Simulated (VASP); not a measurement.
# Nb2SnC (P6_3/mmc) in VASP: single point with r2SCAN

Aim: the single point of Nb2SnC with r2SCAN.

Everything below comes from runs of VASP 6.6.1. Logs are shortened: lines on timing, memory, paths and dates and some standing lists are left out, and cuts for length are marked.

## 1. The cell of the first run

The structure is hexagonal, space group P6_3/mmc (No. 194). The conventional cell has a = 3.283 Å, b = 3.283 Å, c = 13.769 Å, α = 90.00°, β = 90.00°, γ = 120.00°. Nb (site symmetry 3m) has 3 C at 2.22 Å and 3 Nb at 2.98 Å and 3 Sn at 2.98 Å within 3.0 Å. Within 4.0 Å of Sn (site symmetry -6m2) lie 6 Nb at 2.98 Å and 6 Sn at 3.28 Å and 6 C at 3.93 Å. C (site symmetry -3m) has 6 Nb at 2.22 Å within 2.9 Å.

## 2. Single point, r2SCAN

Input file POSCAR:

```
Nb2SnC
1.0
    3.2832070000      0.0000000000      0.0000000000
   -1.6416040000      2.8433410000      0.0000000000
    0.0000000000      0.0000000000     13.7686120000
Nb Sn C
4 2 2
Direct
    0.3333330000      0.6666670000      0.0833160000
    0.3333330000      0.6666670000      0.4166840000
    0.6666670000      0.3333330000      0.5833160000
    0.6666670000      0.3333330000      0.9166840000
    0.3333330000      0.6666670000      0.7500000000
    0.6666670000      0.3333330000      0.2500000000
    0.0000000000      0.0000000000      0.0000000000
    0.0000000000      0.0000000000      0.5000000000
```

Input file INCAR.step1:

```
SYSTEM = Nb2SnC
ALGO = Normal ; EDIFF = 1E-4
ENCUT = 520 ; GGA = PE
ISMEAR = -1 ; LASPH = .TRUE.
LCHARG = .FALSE. ; LREAL = .FALSE.
LWAVE = .TRUE. ; NBANDS = 54
NELM = 100 ; PREC = Accurate
SIGMA = 0.15
```

Input file INCAR.step2:

```
SYSTEM = Nb2SnC
ALGO = Normal ; EDIFF = 1E-6
ENCUT = 520 ; ISIF = 2
ISMEAR = -1 ; ISTART = 1
LASPH = .TRUE. ; LCHARG = .FALSE.
LMIXTAU = .TRUE. ; LREAL = .FALSE.
LWAVE = .FALSE. ; METAGGA = R2SCAN
NBANDS = 54 ; NELM = 100
PREC = Accurate ; SIGMA = 0.15
```

Input file KPOINTS:

```
k-points
0
G
  8 8 2
  0 0 0
```

Potentials or basis: VASP PAW PBE potentials, release 64 (Nb_sv, Sn_d, C).

The run is started by

```
$ cat potpaw_PBE.64/Nb_sv/POTCAR potpaw_PBE.64/Sn_d/POTCAR potpaw_PBE.64/C/POTCAR > POTCAR
$ cp INCAR.step1 INCAR
$ mpirun -np 1 vasp_std > vasp.out
$ cp INCAR.step2 INCAR
$ mpirun -np 1 vasp_std > vasp.out
```

OUTCAR:

```text
SYSTEM = Nb2SnC
   EDIFF = 1E-6
   ENCUT = 520
   ISIF = 2
   ISMEAR = -1
   ISTART = 1
   LASPH = .TRUE.
   LREAL = .FALSE.
   METAGGA = R2SCAN
   NELM = 100
   PREC = Accurate

 ion  position               nearest neighbor table
   1  0.333  0.667  0.083-   7 2.22   7 2.22   7 2.22   4 2.98   4 2.98   4 2.98   6 2.98   6 2.98
                             6 2.98
   2  0.333  0.667  0.417-   8 2.22   8 2.22   8 2.22   3 2.98   3 2.98   3 2.98   6 2.98   6 2.98
                             6 2.98
   3  0.667  0.333  0.583-   8 2.22   8 2.22   8 2.22   2 2.98   2 2.98   2 2.98   5 2.98   5 2.98
                             5 2.98
   4  0.667  0.333  0.917-   7 2.22   7 2.22   7 2.22   1 2.98   1 2.98   1 2.98   5 2.98   5 2.98
                             5 2.98
   5  0.333  0.667  0.750-   3 2.98   4 2.98   3 2.98   4 2.98   3 2.98   4 2.98
   6  0.667  0.333  0.250-   1 2.98   2 2.98   1 2.98   2 2.98   1 2.98   2 2.98
   7  0.000  0.000  0.000-   4 2.22   1 2.22   4 2.22   1 2.22   4 2.22   1 2.22
   8  0.000  0.000  0.500-   3 2.22   2 2.22   3 2.22   2 2.22   3 2.22   2 2.22

  LATTYP: Found a hexagonal cell.
 ALAT       =     3.2832070000
 C/A-ratio  =     4.1936472479

  Lattice vectors:

 A1 = (   3.2832070000,   0.0000000000,   0.0000000000)
 A2 = (  -1.6416040000,   2.8433410000,   0.0000000000)
 A3 = (   0.0000000000,   0.0000000000,  13.7686120000)

Analysis of symmetry for initial positions (statically):
=====================================================================
 Subroutine PRICEL returns:
 Original cell was already a primitive cell.

 Routine SETGRP: Setting up the symmetry group for a
 hexagonal supercell.

 Subroutine GETGRP returns: Found 24 space group operations
 (whereof 12 operations were pure point group operations)
 out of a pool of 24 trial point group operations.

The static configuration has the point symmetry D_3d.
 The point group associated with its full space group is D_6h.

Analysis of symmetry for dynamics (positions and initial velocities):
=====================================================================
 Subroutine PRICEL returns:
 Original cell was already a primitive cell.

 Routine SETGRP: Setting up the symmetry group for a
 hexagonal supercell.

 Subroutine GETGRP returns: Found 24 space group operations
 (whereof 12 operations were pure point group operations)
 out of a pool of 24 trial point group operations.

The dynamic configuration has the point symmetry D_3d.
 The point group associated with its full space group is D_6h.

 Subroutine INISYM returns: Found 24 space group operations
 (whereof 12 operations are pure point group operations),
[... 110 lines left out ...]
   ISYM   =      2    0-nonsym 1-usesym 2-fastsym
   POTIM  = 0.5000    time-step for ionic-motion
   TEBEG  =    0.0;   TEEND  =   0.0 temperature during run
   PSTRESS=    0.0 pullay stress
   NELECT =      88.0000    total number of electrons
   NUPDOWN=      -1.0000    fix difference up-down
   EMIN   =  10.00;   EMAX   =-10.00  energy-range for DOS
   EFERMI =   0.00;   METHOD = LEGACY
   ISMEAR =    -1;   SIGMA  =   0.15  broadening in eV -4-tet -1-fermi 0-gaus
   EFERMI_NEDOS =   21; number of points for ismear=-14 and -15
   IALGO  =     38    algorithm
   IMIX   =      4    mixing-type and parameters
     AMIX     =   0.40;   BMIX     =  1.00
     AMIX_MAG =   1.60;   BMIX_MAG =  1.00
  volume/ion in A,a.u.               =      16.07       108.42
  Fermi-wavevector in a.u.,A,eV,Ry     =   1.442879  2.726646 28.325969  2.081900
  Thomas-Fermi vector in A             =   2.561350
   LORBIT       =      0    0 simple, 1 ext, 2 COOP (PROOUT), +10 PAW based schemes
   METAGGA = R2SCAN    functional components
   LHFCALC =     F    Hartree Fock is set to
   AEXX    =    0.0000 exact exchange contribution
   IVDW    =     0    specifies the selected vdW correction
   LEPSILON=     F    determine dielectric tensor
   LRPA    =     F    only Hartree local field effects (RPA)
 non-spin polarized calculation
  energy-cutoff  :      520.00
  volume of cell :      128.53
 maximum number of plane-waves:      3496
   NGX = 13   NGY = 13   NGZ = 51

 number of electron      88.0000015 magnetization

 Free energy of the ion-electron system (eV)
  ---------------------------------------------------
  ext. energy  EPLUGINS =         0.00000000
  ---------------------------------------------------
  free energy    TOTEN  =      -172.78411392 eV

  energy without entropy =     -172.51566803  energy(sigma->0) =     -172.64989097

 E-fermi :  11.4110     XC(G=0): -13.1909

 val. band max:       11.3568594690   @ k =   0.2500  -0.0000   0.0000
 cond. band min:      11.4227471987   @ k =   0.3750   0.2500   0.0000
 fundamental gap:      0.0658877297
 Fermi energy:        11.4110411164

 k-point     1 :       0.0000    0.0000    0.0000
  band No.  band energies     occupation
      1     -45.8685      2.00000
      2     -45.8683      2.00000
      3     -45.7532      2.00000
      4     -45.7530      2.00000
      5     -21.6138      2.00000
      6     -21.6053      2.00000
[... 1129 lines left out ...]
     53      14.6191      0.00000
     54      14.6191      0.00000

------------------------ aborting loop because EDIFF is reached ----------------------------------------

  FORCE on cell =-STRESS in cart. coord.  units (eV):
  Direction    XX          YY          ZZ          XY          YZ          ZX
  --------------------------------------------------------------------------------------
  -------------------------------------------------------------------------------------
  Total       -2.2033133     -2.2033138     -1.3384325      0.0000004     -0.0000000     -0.0000000
  in kB      -27.4643590    -27.4643654    -16.6835971      0.0000048     -0.0000000     -0.0000000
  external PRESSURE =     -23.8707738 kB  Pullay stress =       0.0000000 kB

 VOLUME and BASIS-vectors are now :
 -----------------------------------------------------------------------------
  energy-cutoff  :      520.00
  volume of cell :      128.53
      direct lattice vectors                 reciprocal lattice vectors
     3.283207000  0.000000000  0.000000000     0.304580247  0.175849521  0.000000000
    -1.641604000  2.843341000  0.000000000     0.000000000  0.351698934  0.000000000
     0.000000000  0.000000000 13.768612000     0.000000000  0.000000000  0.072628962

 POSITION                                       TOTAL-FORCE (eV/Angst)
 -----------------------------------------------------------------------------------
     -0.00000      1.89556      1.14715         0.000000     -0.000000     -0.219982
     -0.00000      1.89556      5.73716        -0.000000     -0.000000      0.219982
      1.64160      0.94778      8.03145         0.000000      0.000000     -0.219982
      1.64160      0.94778     12.62147        -0.000000      0.000000      0.219982
     -0.00000      1.89556     10.32646         0.000000     -0.000000     -0.000000
      1.64160      0.94778      3.44215        -0.000000      0.000000     -0.000000
      0.00000      0.00000      0.00000         0.000000      0.000000     -0.000000
      0.00000      0.00000      6.88431         0.000000      0.000000     -0.000000
 -----------------------------------------------------------------------------------
    total drift:                               -0.002662      0.001021     -0.000044

  FREE ENERGIE OF THE ION-ELECTRON SYSTEM (eV)
  ---------------------------------------------------
  free  energy   TOTEN  =      -172.7841139158 eV

  energy  without entropy=     -172.5156680312  energy(sigma->0) =     -172.64989097
```

OSZICAR.step1:

```text
N       E                     dE             d eps       ncg     rms          rms(c)
DAV:   1     0.138179389398E+04    0.13818E+04   -0.43137E+04  2266   0.223E+03
DAV:   2     0.154151067610E+03   -0.12276E+04   -0.11965E+04  2176   0.776E+02
DAV:   3    -0.570774164228E+02   -0.21123E+03   -0.20476E+03  2962   0.271E+02
DAV:   4    -0.784880619110E+02   -0.21411E+02   -0.20949E+02  3280   0.789E+01
DAV:   5    -0.802000147996E+02   -0.17120E+01   -0.16979E+01  3952   0.193E+01    0.205E+01
DAV:   6    -0.706439760508E+02    0.95560E+01   -0.60626E+01  3226   0.284E+01    0.616E+00
DAV:   7    -0.707922414343E+02   -0.14827E+00   -0.56554E+00  3344   0.990E+00    0.362E+00
DAV:   8    -0.707745775483E+02    0.17664E-01   -0.91164E-01  3442   0.352E+00    0.152E+00
DAV:   9    -0.707640712707E+02    0.10506E-01   -0.19345E-01  3224   0.188E+00    0.617E-01
DAV:  10    -0.707640218612E+02    0.49409E-04   -0.20551E-02  3080   0.781E-01    0.209E-01
DAV:  11    -0.707641841522E+02   -0.16229E-03   -0.32256E-03  3160   0.292E-01    0.454E-02
DAV:  12    -0.707641936302E+02   -0.94780E-05   -0.12264E-04  1856   0.761E-02
   1 F= -.70764194E+02 E0= -.70620076E+02  d E =-.288235E+00
```

Wall time 18 min (1 thread of AMD EPYC 7R13, shared host); peak memory 0.29 GiB.

What came out:

- Free energy: -172.7841 eV
- Pressure: -2.4 GPa
- Largest force: 0.220 eV/Å
- Band gap on the k mesh: zero (bands 44 and 45 overlap by 1.66 eV)

Forces on the atoms (eV/Å):
```
Nb   0.000  0.000 -0.220
Nb   0.000  0.000  0.220
Nb   0.000  0.000 -0.220
Nb   0.000  0.000  0.220
Sn   0.000  0.000  0.000
Sn   0.000  0.000  0.000
C    0.000  0.000  0.000
C    0.000  0.000  0.000
```

Caveat: the PAW data sets were made with another functional, which shifts forces and pressure a little; spin-orbit coupling is left out, which moves the levels of the heavy elements.

The gap in the log of VASP goes by the Fermi energy; the results here count the filled bands.